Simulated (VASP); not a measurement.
# NaPH3NO3 (P6_3) in VASP: a series of runs, part 2 of 2

VASP 6.6.1. The steps go on from the part before.

**3. Electric field gradients, r2SCAN**

Input file POSCAR:

```
NaPH3NO3
1.0
    5.8062580308      0.0000000000      0.0000000000
   -2.9031290154      5.0283669556      0.0000000000
    0.0000000000      0.0000000000      6.1410520000
Na H P N O
2 6 2 2 6
Direct
    0.0000000000      0.0000000000      0.9993070000
    0.0000000000      0.0000000000      0.4993070000
    0.4917690000      0.6467810000      0.6624690000
    0.1550120000      0.5082310000      0.6624690000
    0.3532190000      0.8449880000      0.6624690000
    0.5082310000      0.3532190000      0.1624690000
    0.8449880000      0.4917690000      0.1624690000
    0.6467810000      0.1550120000      0.1624690000
    0.3333333333      0.6666666667      0.3076470000
    0.6666666667      0.3333333333      0.8076470000
    0.3333333333      0.6666666667      0.6017670000
    0.6666666667      0.3333333333      0.1017670000
    0.1479640000      0.7731410000      0.2499940000
    0.6251770000      0.8520360000      0.2499940000
    0.2268590000      0.3748230000      0.2499940000
    0.8520360000      0.2268590000      0.7499940000
    0.3748230000      0.1479640000      0.7499940000
    0.7731410000      0.6251770000      0.7499940000
```

Input file INCAR.step1:

```
SYSTEM = NaPH3NO3
ALGO = Normal
EDIFF = 1E-4
ENCUT = 520
GGA = PE
ISMEAR = -1
LASPH = .TRUE.
LCHARG = .FALSE.
LREAL = Auto
LWAVE = .TRUE.
NBANDS = 53
NELM = 100
PREC = Accurate
SIGMA = 0.02
```

Input file INCAR.step2:

```
SYSTEM = NaPH3NO3
ALGO = Normal
EDIFF = 1E-8
ENCUT = 520
ISIF = 2
ISMEAR = -1
ISTART = 1
LASPH = .TRUE.
LCHARG = .FALSE.
LEFG = .TRUE.
LMIXTAU = .TRUE.
LREAL = Auto
LWAVE = .FALSE.
METAGGA = R2SCAN
NBANDS = 53
NELM = 100
PREC = Accurate
SIGMA = 0.02
```

Input file KPOINTS:

```
k-points
0
G
  5 5 4
  0 0 0
```

Potentials or basis: VASP PAW PBE potentials, release 64 (Na_pv, H, P, N, O).

The run is started by

```console
cat potpaw_PBE.64/Na_pv/POTCAR potpaw_PBE.64/H/POTCAR potpaw_PBE.64/P/POTCAR potpaw_PBE.64/N/POTCAR potpaw_PBE.64/O/POTCAR > POTCAR
cp INCAR.step1 INCAR
mpirun -np 1 vasp_std > vasp.out
cp INCAR.step2 INCAR
mpirun -np 1 vasp_std > vasp.out
```

OUTCAR:

```text
SYSTEM = NaPH3NO3
   EDIFF = 1E-8
   ENCUT = 520
   ISIF = 2
   ISMEAR = -1
   ISTART = 1
   LASPH = .TRUE.
   LREAL = Auto
   METAGGA = R2SCAN
   NELM = 100
   PREC = Accurate

 ion  position               nearest neighbor table
   1  0.000  0.000  0.999-
   2  0.000  0.000  0.499-
   3  0.492  0.647  0.662-  11 1.05
   4  0.155  0.508  0.662-  11 1.05
   5  0.353  0.845  0.662-  11 1.05
   6  0.508  0.353  0.162-  12 1.05
   7  0.845  0.492  0.162-  12 1.05
   8  0.647  0.155  0.162-  12 1.05
   9  0.333  0.667  0.308-  13 1.53  14 1.53  15 1.53  11 1.81
  10  0.667  0.333  0.808-  16 1.53  17 1.53  18 1.53  12 1.81
  11  0.333  0.667  0.602-   5 1.05   4 1.05   3 1.05   9 1.81
  12  0.667  0.333  0.102-   8 1.05   7 1.05   6 1.05  10 1.81
  13  0.148  0.773  0.250-   9 1.53
  14  0.625  0.852  0.250-   9 1.53
  15  0.227  0.375  0.250-   9 1.53
  16  0.852  0.227  0.750-  10 1.53
  17  0.375  0.148  0.750-  10 1.53
  18  0.773  0.625  0.750-  10 1.53

  LATTYP: Found a hexagonal cell.
 ALAT       =     5.8062580308
 C/A-ratio  =     1.0576608837

  Lattice vectors:

 A1 = (   5.8062580308,   0.0000000000,   0.0000000000)
 A2 = (  -2.9031290154,   5.0283669556,   0.0000000000)
 A3 = (   0.0000000000,   0.0000000000,   6.1410520000)

Analysis of symmetry for initial positions (statically):
=====================================================================
 Subroutine PRICEL returns:
 Original cell was already a primitive cell.

 Routine SETGRP: Setting up the symmetry group for a
 hexagonal supercell.

 Subroutine GETGRP returns: Found  6 space group operations
 (whereof  3 operations were pure point group operations)
 out of a pool of 24 trial point group operations.

The static configuration has the point symmetry C_3 .
 The point group associated with its full space group is C_6 .

Analysis of symmetry for dynamics (positions and initial velocities):
=====================================================================
 Subroutine PRICEL returns:
 Original cell was already a primitive cell.

 Routine SETGRP: Setting up the symmetry group for a
 hexagonal supercell.

 Subroutine GETGRP returns: Found  6 space group operations
 (whereof  3 operations were pure point group operations)
 out of a pool of 24 trial point group operations.

The dynamic configuration has the point symmetry C_3 .
 The point group associated with its full space group is C_6 .

 Subroutine INISYM returns: Found  6 space group operations
 (whereof  3 operations are pure point group operations),
 and found     1 'primitive' translations

----------------------------------------------------------------------------------------

                                     Primitive cell

  volume of cell :     179.2941

  direct lattice vectors                    reciprocal lattice vectors
     5.806258031  0.000000000  0.000000000     0.172227964  0.099435861  0.000000000
    -2.903129015  5.028366956  0.000000000     0.000000000  0.198871723  0.000000000
[... 139 lines left out ...]
  energy-cutoff  :      520.00
  volume of cell :      179.29
 maximum number of plane-waves:      4859
 NGX is ok and might be reduce to    48
   NGX = 21   NGY = 21   NGZ = 23

 number of electron      75.9999987 magnetization

 Free energy of the ion-electron system (eV)
  ---------------------------------------------------
  ext. energy  EPLUGINS =         0.00000000
  ---------------------------------------------------
  free energy    TOTEN  =      -127.84103156 eV

  energy without entropy =     -127.84103156  energy(sigma->0) =     -127.84103156

 E-fermi :   0.3050     XC(G=0):  -9.5089

 val. band max:       -0.2224372627   @ k =   0.0000   0.0000   0.0000
 cond. band min:       5.4382287758   @ k =   0.0000   0.0000   0.0000
 fundamental gap:      5.6606660385
 Fermi energy:         0.3050167364

 k-point     1 :       0.0000    0.0000    0.0000
  band No.  band energies     occupation
      1     -21.5882      2.00000
      2     -21.4877      2.00000
      3     -21.4875      2.00000
      4     -21.4478      2.00000
      5     -21.4476      2.00000
      6     -21.4105      2.00000
[... 784 lines left out ...]
     49      11.0034      0.00000
     50      11.0034      0.00000
 [bands above 50 left out]

------------------------ aborting loop because EDIFF is reached ----------------------------------------

  FORCE on cell =-STRESS in cart. coord.  units (eV):
  Direction    XX          YY          ZZ          XY          YZ          ZX
  --------------------------------------------------------------------------------------
  -------------------------------------------------------------------------------------
  Total       -6.1005818     -6.1005818     -4.1808529     -0.0000007     -0.0000000      0.0000000
  in kB      -54.5149691    -54.5149691    -37.3602177     -0.0000059     -0.0000000      0.0000000
  external PRESSURE =     -48.7967186 kB  Pullay stress =       0.0000000 kB

 VOLUME and BASIS-vectors are now :
 -----------------------------------------------------------------------------
  energy-cutoff  :      520.00
  volume of cell :      179.29
      direct lattice vectors                 reciprocal lattice vectors
     5.806258031  0.000000000  0.000000000     0.172227964  0.099435861  0.000000000
    -2.903129015  5.028366956  0.000000000     0.000000000  0.198871723  0.000000000
     0.000000000  0.000000000  6.141052000     0.000000000  0.000000000  0.162838549

 POSITION                                       TOTAL-FORCE (eV/Angst)
 -----------------------------------------------------------------------------------
      0.00000      0.00000      6.13680        -0.000000     -0.000000     -0.026998
      0.00000      0.00000      3.06627        -0.000000     -0.000000     -0.026998
      0.97765      3.25225      4.06826        -0.241630      0.017854     -0.115160
     -0.57542      2.55557      4.06826         0.136277      0.200330     -0.115160
     -0.40223      4.24891      4.06826         0.105353     -0.218185     -0.115160
      1.92548      1.77611      0.99773         0.241630     -0.017854     -0.115160
[... 10 lines left out ...]
      1.74676      0.74402      4.60575         0.518306      0.365035      0.188710
      2.67409      3.14362      4.60575         0.056977     -0.631384      0.188710
 -----------------------------------------------------------------------------------
    total drift:                                0.000000      0.000000     -0.003492

  FREE ENERGIE OF THE ION-ELECTRON SYSTEM (eV)
  ---------------------------------------------------
  free  energy   TOTEN  =      -127.8410315648 eV

  energy  without entropy=     -127.8410315648  energy(sigma->0) =     -127.84103156

 Electric field gradients (V/A^2)
---------------------------------------------------------------------
 ion       V_xx      V_yy      V_zz      V_xy      V_xz      V_yz
---------------------------------------------------------------------
   1       0.195     0.199    -0.394     0.003    -0.000     0.000
   2       0.195     0.199    -0.394     0.003     0.000    -0.000
   3      18.587   -11.195    -7.392    -3.215    11.201    -1.408
   4      -0.965     8.357    -7.392    14.502    -6.820    -8.996
   5      -6.533    13.925    -7.392   -11.289    -4.381    10.405
   6      18.587   -11.195    -7.392    -3.215   -11.201     1.408
[... 10 lines left out ...]
  17      25.619     4.568   -30.187    59.084    19.381    19.624
  18     -41.338    71.525   -30.187   -20.425     7.304   -26.596
---------------------------------------------------------------------

 Electric field gradients after diagonalization (V/A^2)
 (convention: |V_zz| > |V_xx| > |V_yy|)
----------------------------------------------------------------------
 ion       V_xx      V_yy      V_zz     asymmetry (V_yy - V_xx)/ V_zz
----------------------------------------------------------------------
   1       0.201     0.194    -0.394       0.018
   2       0.201     0.194    -0.394       0.018
   3     -11.753   -11.355    23.108       0.017
   4     -11.753   -11.354    23.106       0.017
   5     -11.754   -11.354    23.107       0.017
   6     -11.753   -11.355    23.108       0.017
[... 10 lines left out ...]
  17     -45.654   -36.187    81.841       0.116
  18     -45.653   -36.187    81.840       0.116
----------------------------------------------------------------------

           NMR quadrupolar parameters

 Cq : quadrupolar parameter    Cq=e*Q*V_zz/h
 eta: asymmetry parameters     (V_yy - V_xx)/ V_zz
 Q  : nuclear electric quadrupole moment in mb (millibarn)
----------------------------------------------------------------------
 ion       Cq(MHz)       eta       Q (mb)
----------------------------------------------------------------------
   1      -0.001       0.018       1.000
   2      -0.001       0.018       1.000
   3       0.056       0.017       1.000
   4       0.056       0.017       1.000
   5       0.056       0.017       1.000
   6       0.056       0.017       1.000
[... 10 lines left out ...]
  17       0.198       0.116       1.000
  18       0.198       0.116       1.000
----------------------------------------------------------------------
```

Wall time 14 min (1 thread of AMD EPYC 9R45 (Zen 5), shared host); peak memory 0.37 GiB.

What came out:

```yaml
Free_energy: -127.8410 eV
Pressure: -4.9 GPa
Largest_force: 0.661 eV/Å
Band_gap_on_the_k_mesh: 5.66 eV, direct
```

Forces in eV/Å, atoms in the order of the input:
```
Na   0.000  0.000 -0.027
Na   0.000  0.000 -0.027
H   -0.242  0.018 -0.115
H    0.136  0.200 -0.115
H    0.105 -0.218 -0.115
H    0.242 -0.018 -0.115
H   -0.136 -0.200 -0.115
H   -0.105  0.218 -0.115
P    0.000  0.000 -0.159
P    0.000  0.000 -0.159
N    0.000  0.000 -0.034
N    0.000  0.000 -0.034
O    0.575 -0.266  0.189
O   -0.518 -0.365  0.189
O   -0.057  0.631  0.189
O   -0.575  0.266  0.189
O    0.518  0.365  0.189
O    0.057 -0.631  0.189
```

Stress tensor (GPa, compression positive):
```
-5.45  0.00  0.00
 0.00 -5.45  0.00
 0.00  0.00 -3.74
```

Electric field gradients, principal values (V/Å²):
```tsv
atom	Vxx	Vyy	Vzz
1 Na	0.194	0.201	-0.394
2 Na	0.194	0.201	-0.394
3 H	-11.355	-11.753	23.108
4 H	-11.354	-11.753	23.106
5 H	-11.354	-11.754	23.107
6 H	-11.355	-11.753	23.108
7 H	-11.354	-11.753	23.106
8 H	-11.354	-11.754	23.107
9 P	-37.486	-37.486	74.972
10 P	-37.486	-37.486	74.972
11 N	-1.018	-1.020	2.038
12 N	-1.018	-1.020	2.038
13 O	-36.187	-45.652	81.839
14 O	-36.187	-45.654	81.841
15 O	-36.187	-45.653	81.840
16 O	-36.187	-45.652	81.839
17 O	-36.187	-45.654	81.841
18 O	-36.187	-45.653	81.840
```

Caveat: the PAW data sets were made with another functional, which shifts forces and pressure a little; an odd mesh through Γ misses points on the zone boundary, where band edges often lie.
